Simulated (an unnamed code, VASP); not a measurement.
# AlAs: VASP beside the unnamed code

Aim: how closely do two programs agree when they are given the same cell, functional and k mesh?

Main program and level: unnamed code; plane waves, with VASP 6.6.1 beside it; single point at PBEsol.

### Step 1. Set-up

Symmetry: F-43m, No. 216, cubic system. The conventional cell has a = 5.661 Å, b = 5.661 Å, c = 5.661 Å, α = 90.00°, β = 90.00°, γ = 90.00°. As has 4 Al at 2.45 Å nearest. Nearest to Al lie 4 As at 2.45 Å. Farther neighbours are not listed.

### Step 2. The unnamed code: single point, PBEsol

The unnamed code runs on its default PAW (the set named soft_2) files.

A single point gives forces, pressure and levels at one fixed geometry, so differences don't come from the geometry; what else differs is listed under the comparison.

input.yaml reads:

```yaml
crystal:
  lattice:
    - [0.0, 2.8304, 2.8304]
    - [2.8304, 0.0, 2.8304]
    - [2.8304, 2.8304, 0.0]
  atoms:
    - { symbol: As, position: [0.75, 0.75, 0.75] }
    - { symbol: Al, position: [0.0, 0.0, 0.0] }
hamiltonian:
  xc: pbesol
  pseudopotentials: { kind: paw }
kpoints:
  mp_grid: { grid: [6, 6, 6] }
scf:
  occupations: { method: gaussian, width: 0.05 }
  n_extra_bands: 4
output:
  forces: true
  stress: true
  eigenvalues: true
```

Started as:

```console
$ dft run input.yaml --threads 2 --pin off --max-ram 4608MiB --backend cpu --events-out ev --progress --plain --runs-dir out
```

Numbers of over 12 decimals in the logs are rounded to 6 here.

Log:

```text
scf.n_extra_bands = 4 over 9 filled bands (N_el = 18.0): the run solves 13 bands
Engine: dft, aarch64-unknown-linux-gnu
Pseudopotentials: kind: paw
Pseudopotential: As, paw, valence charge 15, recommended cutoff 420 eV (normal), As.paw
Pseudopotential: Al, paw, valence charge 3, recommended cutoff 420 eV (normal), Al.paw
Functional definition: PBEsol
  exchange = pbesol_x
  correlation = pbesol_c
Crystal: 2 atoms, lattice volume = 45.350 Å³
Basis set: ecut = 420 eV, 893 PW (Γ), exchange–correlation on 54×54×54 points (8 copies of the dense FFT grid, shifted against one another)
Bands: 13, of which v1, the nominal top of the filled ones, is band 9 counted from 1 (8 counted from 0)
Symmetry: 24 space group operations
Space group: F-43m (ITA 216), of the structure as read, at distance tolerance 3.6e-5 Å
k-points: 16 of 216 (time reversal used)
Non-local potential: As, projectors of the file, l = 0: 2, l = 1: 2, l = 2: 3, l = 3: 1
Non-local potential: Al, projectors of the file, l = 0: 2, l = 1: 2, l = 2: 1
PAW form: soft (Blöchl's): semilocal exchange-correlation on the pseudo side does not see the compensation charge
PAW frozen core: As, regenerated for the run's functional, and the local potential with it (the file was generated under x = pbe(κ = 0.804, μ = 0.219515), c = pbe(β = 0.066725))
PAW frozen core: Al, regenerated for the run's functional, and the local potential with it (the file was generated under x = pbe(κ = 0.804, μ = 0.219515), c = pbe(β = 0.066725))
PAW one-centre angular grid: As, 590 points (default); XC on 64 Gauss nodes
PAW one-centre angular grid: Al, 110 points (default); XC on 64 Gauss nodes
Initial density: superposition of atomic densities (neutral atoms: chi_scale 0, normalization atom), corrected by the library's trained network
Initial wavefunctions: pseudopotential atomic-orbital guess
Functional: x = pbesol(κ = 0.804, μ = 0.123457), c = pbesol(β = 0.046)
SCF iter   1: F=—  HF=-5338.431958 eV  |F-HF|=—  |Δ(HF+E_count)|=         —  Δρ=2.48e-3  dr2=4.85e-3  ethr=1.77e-3  ⟨swp⟩=5.3  Hψ=1247  notcnv=0
preconditioner: auto → none  [insulator: Δε(μ)=1.292 eV  Ē_g=9.855 eV  σ=0.050 eV  W_gap=1.00  n_scr=14 (ndim 8)  ℏωp=15.6 eV  f_vac=0.006  D(μ)=0.00/eV (n_scr^D=0)  ε∞_Penn≈3.5]
SCF iter   2: F=—  HF=-5338.430441 eV  |F-HF|=—  |Δ(HF+E_count)|=   1.52e-3  Δρ=1.02e-3  dr2=4.79e-4  ethr=2.69e-5  ⟨swp⟩=2.5  Hψ=476  notcnv=0
SCF iter   3: F=—  HF=-5338.430446 eV  |F-HF|=—  |Δ(HF+E_count)|=   5.65e-6  Δρ=3.11e-4  dr2=4.09e-5  ethr=2.66e-6  ⟨swp⟩=1.9  Hψ=264  notcnv=0
SCF iter   4: F=—  HF=-5338.430425 eV  |F-HF|=—  |Δ(HF+E_count)|=   2.09e-5  Δρ=7.16e-5  dr2=1.27e-6  ethr=2.27e-7  ⟨swp⟩=2.5  Hψ=287  notcnv=0
SCF iter   5: F=—  HF=-5338.430426 eV  |F-HF|=—  |Δ(HF+E_count)|=   6.82e-7  Δρ=8.32e-6  dr2=2.07e-8  ethr=7.05e-9  ⟨swp⟩=2.0  Hψ=341  notcnv=0
SCF iter   6: F=-5338.430426 eV  HF=-5338.430426 eV  |F-HF|=7.26e-9  |Δ(HF+E_count)|=   5.81e-8  Δρ=3.18e-6  dr2=3.07e-9  ethr=1.15e-10  ⟨swp⟩=4.0  Hψ=614  notcnv=0
SCF 1 converged in 6 iterations: F = -5338.430426 eV  dr2 = 3.07e-9
  greatest PAW one-centre occupation: 0.999 electrons in one spin orbital (limit 2), on the As atom at site 0 (counted from 0), in its partial waves of l = 2
SCF converged after 6 iterations
Free energy (F): -5338.430426 eV
Harris-Foulkes:  -5338.430426 eV  (|F-HF|=7.26e-9)
Internal energy: -5338.430426 eV  (E = F + TS)
E sigma→0 (E₀):  -5338.430426 eV
Fermi energy:    6.941681 eV
--- Per-component energies (eV) ---
  E_band       = -268.342180
  E_kinetic    = 126.800938
  E_local      = -2116.176654  (includes V_loc(G=0)·N_el)
  E_nonlocal   = -657.629064
  E_hartree    = 1130.237616
  E_xc         = -118.037409
  E_vxc        = -108.409359  (∫ρ·V_xc dr)
  E_paw        = -2248.275366  (= ΣΔE_a)
  E_vpaw       = 226.594226  (= ΣTr[D̂ρ^β])
  E_aug_tail   = 0.000005  (compensation charges beyond the density's cutoff)
  E_ewald      = -1456.336059
  E_core_change = 0.985568  (= ΣΔE_core)
  E_smearing   = -0.000000  (= −TS)
  E_closure    = 0.000000  (closes the sum)
  Σ components = -5338.430426   (vs F -5338.430426, Δ=0.00e0)
--- Forces (eV/Å), atoms counted from 1 ---
  atom   1  As     0.00000000    -0.00000000     0.00000000
  atom   2  Al    -0.00000000     0.00000000     0.00000000
  max |Σ_I F_I| component: 1.90e-16 eV/Å
--- Stress (GPa, compression-positive) ---
        0.555695       0.000000      -0.000000
        0.000000       0.555695       0.000000
       -0.000000       0.000000       0.555695
  P = ⅓ Tr σ = 0.5557 GPa (5.557 kbar)
--- Band table (eV; the first three rows and the last of 16) ---
  k-point 0: bands = [... 5 lower, -5.6094, 6.2785, 6.2785, 6.2785, 8.2391, 10.5484, 10.5484, 10.5484]
  k-point 1: bands = [... 5 lower, -5.3408, 4.1630, 6.0156, 6.0156, 9.0396, 10.9833, 10.9833, 11.4174]
  k-point 2: bands = [... 5 lower, -4.6610, 1.7653, 5.6162, 5.6162, 8.5840, 11.1061, 11.1061, 13.6596]
  k-point 15: bands = [... 5 lower, -3.6151, 1.0884, 3.3187, 3.5660, 9.3593, 10.3406, 13.3401, 14.0628]
```

Wall time 0.77 s (2 threads of Arm Neoverse V2, shared host); peak memory 0.28 GiB.

The run ends at a pressure of 0.56 GPa.

### Step 3. VASP: single point, PBEsol

The same cell, functional, mesh and smearing now go to VASP, with its own data sets and cutoff.

Lines of VASP's logs that name or quote its potential files are left out.

INCAR reads:

```
SYSTEM = AlAs
PREC = Accurate
ENCUT = 400
EDIFF = 1E-05
NELM = 100
ISMEAR = 0
SIGMA = 0.05
LREAL = .FALSE.
ALGO = Normal
GGA = PS
NBANDS = 10
LORBIT = 11
LWAVE = .FALSE.
LCHARG = .FALSE.
KPAR = 4
```

POSCAR reads:

```
AlAs
1.0
    0.0000000000      2.8304000000      2.8304000000
    2.8304000000      0.0000000000      2.8304000000
    2.8304000000      2.8304000000      0.0000000000
As Al
1 1
Direct
    0.7500000000      0.7500000000      0.7500000000
    0.0000000000      0.0000000000      0.0000000000
```

KPOINTS reads:

```
Automatic mesh
0
Gamma
6 6 6
0 0 0
```

Potentials, in the order of the species: As and Al (PBE family, release 64).

Started as:

```console
$ mpirun -np 4 vasp_std
```

Log:

```text
[banner, memory and clock lines left out]
running    4 mpi-ranks, on    1 nodes
 distrk:  each k-point on    1 cores,    4 groups
 distr:  one band on    1 cores,    1 groups

 POSCAR found type information on POSCAR AsAl
 POSCAR found :  2 types and       2 ions
|                                                                             |
|               ----> ADVICE to this user running VASP <----                  |
|                                                                             |
|     You enforced a specific xc type in the INCAR file but a different       |
|     [... a line on the potential file left out ...]
|     I HOPE YOU KNOW WHAT YOU ARE DOING!                                     |
|                                                                             |

 LDA part: xc-table for (Slater+PW92), standard interpolation
 POSCAR, INCAR and KPOINTS ok, starting setup
 FFT: planning ... GRIDC
 FFT: planning ... GRID_SOFT
 FFT: planning ... GRID
 WAVECAR not read
 entering main loop
       N       E                     dE             d eps       ncg     rms          rms(c)
DAV:   1     0.115721409775E+02    0.11572E+02   -0.27692E+03   328   0.495E+02
DAV:   2    -0.955487970635E+01   -0.21127E+02   -0.19790E+02   428   0.819E+01
DAV:   3    -0.103196476995E+02   -0.76477E+00   -0.76413E+00   426   0.165E+01
DAV:   4    -0.103232809717E+02   -0.36333E-02   -0.36331E-02   388   0.136E+00
DAV:   5    -0.103233338326E+02   -0.52861E-04   -0.52861E-04   398   0.157E-01    0.328E+00
DAV:   6    -0.101003124012E+02    0.22302E+00   -0.36657E-01   340   0.234E+00    0.187E+00
DAV:   7    -0.100523978403E+02    0.47915E-01   -0.18042E-01   366   0.175E+00    0.655E-01
DAV:   8    -0.100506693686E+02    0.17285E-02   -0.11245E-02   344   0.529E-01    0.927E-02
DAV:   9    -0.100506923973E+02   -0.23029E-04   -0.48403E-04   354   0.127E-01    0.457E-02
DAV:  10    -0.100507411967E+02   -0.48799E-04   -0.61229E-05   384   0.459E-02    0.647E-03
DAV:  11    -0.100507427625E+02   -0.15658E-05   -0.46016E-06   214   0.112E-02
   1 F= -.10050743E+02 E0= -.10050743E+02  d E =-.172493E-13
```

Parts of OUTCAR (step 3):

```text
ion  position               nearest neighbor table
   1  0.750  0.750  0.750-   2 2.45   2 2.45   2 2.45   2 2.45
   2  0.000  0.000  0.000-   1 2.45   1 2.45   1 2.45   1 2.45

  LATTYP: Found a face centered cubic cell.
 ALAT       =     5.6608000000

 Subroutine GETGRP returns: Found 24 space group operations
 (whereof 24 operations were pure point group operations)

The static configuration has the point symmetry T_d .

 Found     16 irreducible k-points:

   k-points           NKPTS =     16   k-points in BZ     NKDIM =     16   number of bands    NBANDS=     10

   dimension x,y,z NGX =    28 NGY =   28 NGZ =   28
   dimension x,y,z NGXF=    56 NGYF=   56 NGZF=   56

   ENCUT  =  400.0 eV  29.40 Ry    5.42 a.u.   6.53  6.53  6.53*2*pi/ulx,y,z

   NELECT =       8.0000    total number of electrons

 k-points in reciprocal lattice and weights: Automatic mesh
   0.00000000  0.00000000  0.00000000       0.005
   0.16666667  0.00000000  0.00000000       0.037
   0.33333333  0.00000000  0.00000000       0.037
   0.50000000  0.00000000  0.00000000       0.019
   0.16666667  0.16666667  0.00000000       0.028
   0.33333333  0.16666667  0.00000000       0.111
   0.50000000  0.16666667  0.00000000       0.111
  -0.33333333  0.16666667  0.00000000       0.111
  -0.16666667  0.16666667  0.00000000       0.056
[...]
-0.33333333  0.33333333  0.16666667       0.111
  -0.33333333  0.50000000  0.16666667       0.056

 average (electrostatic) potential at core
       1 -49.4061       2 -75.9455

 E-fermi :   4.0518

 k-point     1 :       0.0000    0.0000    0.0000
  band No.  band energies     occupation
      1      -8.0804      2.00000
      2       3.8076      2.00000
      3       3.8076      2.00000
      4       3.8076      2.00000
      5       5.7853      0.00000
      6       8.0657      0.00000
      7       8.0657      0.00000
      8       8.0657      0.00000
      9      12.5149      0.00000
    ...

 k-point     2 :       0.1667    0.0000    0.0000
  band No.  band energies     occupation
      1      -7.8110      2.00000
      2       1.6901      2.00000
      3       3.5435      2.00000
      4       3.5435      2.00000
      5       6.5735      0.00000
      6       8.5019      0.00000
      7       8.5019      0.00000
      8       8.9466      0.00000
      9      11.9822      0.00000
    ...

 k-point     3 :       0.3333    0.0000    0.0000
  band No.  band energies     occupation
      1      -7.1285      2.00000
      2      -0.7143      2.00000
      3       3.1425      2.00000
      4       3.1425      2.00000
      5       6.1130      0.00000
      6       8.6241      0.00000
      7       8.6242      0.00000
      8      11.1890      0.00000
      9      12.7987      0.00000
    ...

  Total        0.2372697      0.2372697      0.2372697      0.0000000      0.0000000     -0.0000000
  in kB        8.3826117      8.3826117      8.3826117      0.0000000      0.0000000     -0.0000000
  external PRESSURE =       8.3826117 kB  Pullay stress =       0.0000000 kB

  energy-cutoff  :      400.00
  volume of cell :       45.35
      direct lattice vectors                 reciprocal lattice vectors
     0.000000000  2.830400000  2.830400000    -0.176653477  0.176653477  0.176653477
     2.830400000  0.000000000  2.830400000     0.176653477 -0.176653477  0.176653477
     2.830400000  2.830400000  0.000000000     0.176653477  0.176653477 -0.176653477

 POSITION                                       TOTAL-FORCE (eV/Angst)
 -----------------------------------------------------------------------------------
      4.24560      4.24560      4.24560        -0.000000     -0.000000     -0.000000
      0.00000      0.00000      0.00000         0.000000      0.000000      0.000000
 -----------------------------------------------------------------------------------
    total drift:                               -0.000000     -0.000000     -0.000000

  FREE ENERGIE OF THE ION-ELECTRON SYSTEM (eV)
  ---------------------------------------------------
  free  energy   TOTEN  =       -10.0507427625 eV

  energy  without entropy=      -10.0507427625  energy(sigma->0) =      -10.05074276

 total charge
# of ion       s       p       d       tot
------------------------------------------
    1        1.196   1.686   0.024   2.906
    2        0.402   0.369   0.000   0.771
--------------------------------------------------
tot          1.597   2.056   0.024   3.677

[... 3 further parts left out ...]
```

The gap is read on the k-mesh alone, so it is an upper bound where the band edges lie off the mesh. The PAW data sets were made with PBE, which is usual practice but a small mismatch for other functionals.

### Step 4. Comparison

Known differences besides the potentials themselves: the data sets hold 18 valence electrons in the unnamed code (default PAW (the set named soft_2) files) and 8 in VASP; the cutoff is 420 eV in the unnamed code and 400 eV in VASP; the unnamed code makes its cores anew for this functional, VASP keeps those of its PBE data sets; VASP leaves aspherical gradient terms in its spheres out (LASPH is not set), the unnamed code keeps them. Total energies have different zeros and are not compared.

Compared:

| quantity | unnamed code | VASP | difference |
| --- | --- | --- | --- |
| pressure (GPa) | 0.56 | 0.84 | -0.28 |
| gap on the k mesh (eV) | 1.326 | 1.315 | +0.012 |

A gap on the mesh is an upper bound, since the band edges may lie between its points.

### Step 5. Outcome

| Quantity | Value |
| --- | --- |
| difference in gap on the k mesh (single point, PBEsol) | 0.012 eV |

What this shows: The difference in gap on the k mesh is 0.012 eV (single point, PBEsol), within the 0.08 eV picked in this series as the mark of a large difference. How closely two codes agree says nothing of how well the functional describes the real material.

[Lines on the potential files, build, host, timing and source positions are cut from VASP's logs without a mark.]

[Logs are printed without paths, hosts, clocks, repeated set-up lines and the standing remarks that a program may print on its own settings, such as how far it seeks lower states.]

[Hosts, paths, dates, database ids (printed as entryN), source tags and the programs' standing remarks are cut or masked in the printed files.]
